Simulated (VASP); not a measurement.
# NaWO3 (Pm-3m) in VASP: further runs, part 2 of 2

VASP 6.6.1. Earlier steps stand in the parts before.

### 3 Single point, PBEsol

The input, INCAR:

```
SYSTEM = NaWO3
PREC = Accurate
ENCUT = 520
EDIFF = 1E-6
ISMEAR = 0
SIGMA = 0.15
LREAL = .FALSE.
LASPH = .TRUE.
NELM = 60
ALGO = Normal
ISIF = 2
LWAVE = .FALSE.
LCHARG = .FALSE.
GGA = PS
NBANDS = 28
```

The input, KPOINTS:

```
Automatic mesh
0
G
  14 14 14
  0 0 0
```

The input, POSCAR:

```
NaWO3
1.0
    3.8500000000      0.0000000000      0.0000000000
    0.0000000000      3.8500000000      0.0000000000
    0.0000000000      0.0000000000      3.8500000000
Na W O
1 1 3
Direct
    0.0000000000      0.0000000000      0.0000000000
    0.5000000000      0.5000000000      0.5000000000
    0.5000000000      0.5000000000      0.0000000000
    0.0000000000      0.5000000000      0.5000000000
    0.5000000000      0.0000000000      0.5000000000
```

Potentials or basis: VASP PAW PBE potentials, release 64 (Na_pv, W_sv, O).

Launch:

```sh
> cat potpaw_PBE.64/Na_pv/POTCAR potpaw_PBE.64/W_sv/POTCAR potpaw_PBE.64/O/POTCAR > POTCAR
> mpirun -np 1 vasp_std > vasp.out
```

OUTCAR:

```text
SYSTEM = NaWO3
   PREC = Accurate
   ENCUT = 520
   EDIFF = 1E-6
   ISMEAR = 0
   LREAL = .FALSE.
   LASPH = .TRUE.
   NELM = 60
   ISIF = 2
   GGA = PS

 ion  position               nearest neighbor table
   1  0.000  0.000  0.000-
   2  0.500  0.500  0.500-   3 1.93   4 1.93   5 1.93   3 1.93   5 1.93   4 1.93
   3  0.500  0.500  0.000-   2 1.93   2 1.93
   4  0.000  0.500  0.500-   2 1.93   2 1.93
   5  0.500  0.000  0.500-   2 1.93   2 1.93

  LATTYP: Found a simple cubic cell.
 ALAT       =     3.8500000000

  Lattice vectors:

 A1 = (   3.8500000000,   0.0000000000,   0.0000000000)
 A2 = (   0.0000000000,   3.8500000000,   0.0000000000)
 A3 = (   0.0000000000,   0.0000000000,   3.8500000000)

Analysis of symmetry for initial positions (statically):
=====================================================================
 Subroutine PRICEL returns:
 Original cell was already a primitive cell.

 Routine SETGRP: Setting up the symmetry group for a
 simple cubic supercell.

 Subroutine GETGRP returns: Found 48 space group operations
 (whereof 48 operations were pure point group operations)
 out of a pool of 48 trial point group operations.

The static configuration has the point symmetry O_h .

Analysis of symmetry for dynamics (positions and initial velocities):
=====================================================================
 Subroutine PRICEL returns:
 Original cell was already a primitive cell.

 Routine SETGRP: Setting up the symmetry group for a
 simple cubic supercell.

 Subroutine GETGRP returns: Found 48 space group operations
 (whereof 48 operations were pure point group operations)
 out of a pool of 48 trial point group operations.

The dynamic configuration has the point symmetry O_h .

 Subroutine INISYM returns: Found 48 space group operations
 (whereof 48 operations are pure point group operations),
 and found     1 'primitive' translations

----------------------------------------------------------------------------------------

                                     Primitive cell

  volume of cell :      57.0666

  direct lattice vectors                    reciprocal lattice vectors
     3.850000000  0.000000000  0.000000000     0.259740260  0.000000000  0.000000000
     0.000000000  3.850000000  0.000000000     0.000000000  0.259740260  0.000000000
     0.000000000  0.000000000  3.850000000     0.000000000  0.000000000  0.259740260

  length of vectors
     3.850000000  3.850000000  3.850000000     0.259740260  0.259740260  0.259740260

  position of ions in fractional coordinates (direct lattice)
     0.000000000  0.000000000  0.000000000
     0.500000000  0.500000000  0.500000000
     0.500000000  0.500000000  0.000000000
     0.000000000  0.500000000  0.500000000
     0.500000000  0.000000000  0.500000000

  ion indices of the primitive-cell ions
   primitive index   ion index
                 1           1
                 2           2
                 3           3
                 4           4
                 5           5

----------------------------------------------------------------------------------------

 KPOINTS: Automatic mesh

[... 23 lines left out ...]
            Coordinates               Weight
  0.000000  0.000000  0.000000      1.000000
  0.071429  0.000000  0.000000      6.000000
  0.142857  0.000000  0.000000      6.000000
  0.214286  0.000000  0.000000      6.000000
  0.285714  0.000000  0.000000      6.000000
  0.357143  0.000000  0.000000      6.000000
[... 16 lines left out ...]
  0.285714  0.214286  0.000000     24.000000
  0.357143  0.214286  0.000000     24.000000
 [... further k-points ...]
   k-points           NKPTS =    120   k-points in BZ     NKDIM =    120   number of bands    NBANDS=     28
   number of dos      NEDOS =    301   number of ions     NIONS =      5
   total plane-waves  NPLWV =  27000
   dimension x,y,z NGX =    30 NGY =   30 NGZ =   30
   dimension x,y,z NGXF=    60 NGYF=   60 NGZF=   60
   ions per type =               1   1   3
   NGX,Y,Z   is equivalent  to a cutoff of  12.95, 12.95, 12.95 a.u.
   NGXF,Y,Z  is equivalent  to a cutoff of  25.91, 25.91, 25.91 a.u.
 SYSTEM =  NaWO3
   PREC   = accura    normal or accurate (medium, high low for compatibility)
   ISTART =      0    job   : 0-new  1-cont  2-samecut
   ICHARG =      2    charge: 1-file 2-atom 10-const
   ISPIN  =      1    spin polarized calculation?
   LNONCOLLINEAR =      F non collinear calculations
   LSORBIT =      F    spin-orbit coupling
   LASPH  =      T    aspherical Exc in radial PAW
   ENCUT  =  520.0 eV  38.22 Ry    6.18 a.u.   7.16  7.16  7.16*2*pi/ulx,y,z
   NELM   =     60;   NELMIN=  2; NELMDL= -5     # of ELM steps
   EDIFF  = 0.1E-05   stopping-criterion for ELM
   LREAL  =      F    real-space projection
   EDIFFG = 0.1E-04   stopping-criterion for IOM
   NSW    =      0    number of steps for IOM
   IBRION =     -1    ionic relax: 0-MD 1-quasi-New 2-CG
   NFREE  =      0    steps in history (QN), initial steepest desc. (CG)
   ISIF   =      2    stress and relaxation
   ISYM   =      2    0-nonsym 1-usesym 2-fastsym
   POTIM  = 0.5000    time-step for ionic-motion
   TEBEG  =    0.0;   TEEND  =   0.0 temperature during run
   PSTRESS=    0.0 pullay stress
   NELECT =      39.0000    total number of electrons
   NUPDOWN=      -1.0000    fix difference up-down
   EMIN   =  10.00;   EMAX   =-10.00  energy-range for DOS
   EFERMI =   0.00;   METHOD = LEGACY
   ISMEAR =     0;   SIGMA  =   0.15  broadening in eV -4-tet -1-fermi 0-gaus
   EFERMI_NEDOS =   21; number of points for ismear=-14 and -15
   IALGO  =     38    algorithm
   IMIX   =      4    mixing-type and parameters
     AMIX     =   0.40;   BMIX     =  1.00
     AMIX_MAG =   1.60;   BMIX_MAG =  1.00
  volume/ion in A,a.u.               =      11.41        77.02
  Fermi-wavevector in a.u.,A,eV,Ry     =   1.442012  2.725008 28.291948  2.079400
  Thomas-Fermi vector in A             =   2.560580
   LORBIT       =      0    0 simple, 1 ext, 2 COOP (PROOUT), +10 PAW based schemes
   GGA     = PS    functional components
   LHFCALC =     F    Hartree Fock is set to
   AEXX    =    0.0000 exact exchange contribution
   IVDW    =     0    specifies the selected vdW correction
   LEPSILON=     F    determine dielectric tensor
   LRPA    =     F    only Hartree local field effects (RPA)
 non-spin polarized calculation
 Gauss-broadening in eV      SIGMA  =   0.15
  energy-cutoff  :      520.00
  volume of cell :       57.07
 maximum number of plane-waves:      1568
 NGX is ok and might be reduce to    30
   NGX = 15   NGY = 15   NGZ = 15

 number of electron      39.0000038 magnetization

 Free energy of the ion-electron system (eV)
  ---------------------------------------------------
  ext. energy  EPLUGINS =         0.00000000
  ---------------------------------------------------
  free energy    TOTEN  =       -41.60400150 eV

  energy without entropy =      -41.58893880  energy(sigma->0) =      -41.59647015

 E-fermi :   6.2143     XC(G=0): -11.1159

 val. band max:        6.2085584723   @ k =   0.2143   0.2143   0.0000
 cond. band min:       6.2175100116   @ k =   0.3571   0.2143   0.0714
 fundamental gap:      0.0089515393
 Fermi energy:         6.2143433656

 k-point     1 :       0.0000    0.0000    0.0000
  band No.  band energies     occupation
      1     -69.8942      2.00000
      2     -34.2023      2.00000
      3     -34.2023      2.00000
      4     -34.2023      2.00000
      5     -18.2477      2.00000
      6     -18.2477      2.00000
[... 733 lines left out ...]
     27      15.4682      0.00000
     28      16.8799      0.00000

 [... further k-points ...]

------------------------ aborting loop because EDIFF is reached ----------------------------------------

  FORCE on cell =-STRESS in cart. coord.  units (eV):
  Direction    XX          YY          ZZ          XY          YZ          ZX
  --------------------------------------------------------------------------------------
  -------------------------------------------------------------------------------------
  Total        2.1983158      2.1983158      2.1983158     -0.0000000      0.0000000     -0.0000000
  in kB       61.7189434     61.7189434     61.7189434     -0.0000000      0.0000000     -0.0000000
  external PRESSURE =      61.7189434 kB  Pullay stress =       0.0000000 kB

 VOLUME and BASIS-vectors are now :
 -----------------------------------------------------------------------------
  energy-cutoff  :      520.00
  volume of cell :       57.07
      direct lattice vectors                 reciprocal lattice vectors
     3.850000000  0.000000000  0.000000000     0.259740260  0.000000000  0.000000000
     0.000000000  3.850000000  0.000000000     0.000000000  0.259740260  0.000000000
     0.000000000  0.000000000  3.850000000     0.000000000  0.000000000  0.259740260

 POSITION                                       TOTAL-FORCE (eV/Angst)
 -----------------------------------------------------------------------------------
      0.00000      0.00000      0.00000         0.000000      0.000000      0.000000
      1.92500      1.92500      1.92500         0.000000      0.000000      0.000000
      1.92500      1.92500      0.00000         0.000000      0.000000      0.000000
      0.00000      1.92500      1.92500         0.000000      0.000000      0.000000
      1.92500      0.00000      1.92500         0.000000      0.000000      0.000000
 -----------------------------------------------------------------------------------
    total drift:                                0.000000      0.000000     -0.000000

  FREE ENERGIE OF THE ION-ELECTRON SYSTEM (eV)
  ---------------------------------------------------
  free  energy   TOTEN  =       -41.6040014951 eV

  energy  without entropy=      -41.5889387952  energy(sigma->0) =      -41.59647015
```

stdout:

```text
POSCAR found type information on POSCAR NaW O
 POSCAR found :  3 types and       5 ions
 scaLAPACK will be used
 -----------------------------------------------------------------------------
|                                                                             |
|                                                                             |
|     You enforced a specific xc type in the INCAR file but a different       |
|     I HOPE YOU KNOW WHAT YOU ARE DOING!                                     |
|                                                                             |
 -----------------------------------------------------------------------------

 LDA part: xc-table for (Slater+PW92), standard interpolation
 POSCAR, INCAR and KPOINTS ok, starting setup
 FFT: planning ... GRIDC
 FFT: planning ... GRID_SOFT
 FFT: planning ... GRID
 WAVECAR not read
 entering main loop
```

Run time: 2.2 min. Hardware: 1 thread of Intel Xeon Platinum 8375C at 2.90GHz (Ice Lake), shared host; peak memory 0.3 GiB.

What came out:

| Item | Value |
| --- | --- |
| Free energy | -41.6040 eV |
| Pressure | 6.2 GPa |
| Band gap on the k mesh | zero (an odd number of electrons rules out a gap without spin polarisation) |

Levels at points of the mesh, in eV from the Fermi level:
```csv
k point,band 15,band 16,band 17,band 18,band 19,band 20,band 21,band 22,band 23,band 24
"(0.00, 0.00, 0.00)",-4.17,-4.17,-3.83,-3.83,-3.83,-1.56,-1.56,-1.56,2.23,3.45
"(0.50, 0.00, 0.00)",-5.52,-5.52,-4.58,-3.92,-3.92,-1.47,1.71,1.71,3.47,5.10
"(0.50, 0.50, 0.00)",-6.26,-5.04,-5.04,-4.86,-2.97,1.75,1.75,3.11,4.71,6.78
"(0.50, 0.50, 0.50)",-8.23,-8.23,-2.95,-2.95,-2.95,3.15,3.15,3.15,4.80,9.14
```

Caveat: the cell stands under pressure; the PAW data sets were made with another functional, which shifts forces and pressure a little; spin-orbit coupling is left out, which moves the levels of the heavy elements; an odd number of electrons without spin polarisation forces a metal; a magnetic or distorted state may lie lower.
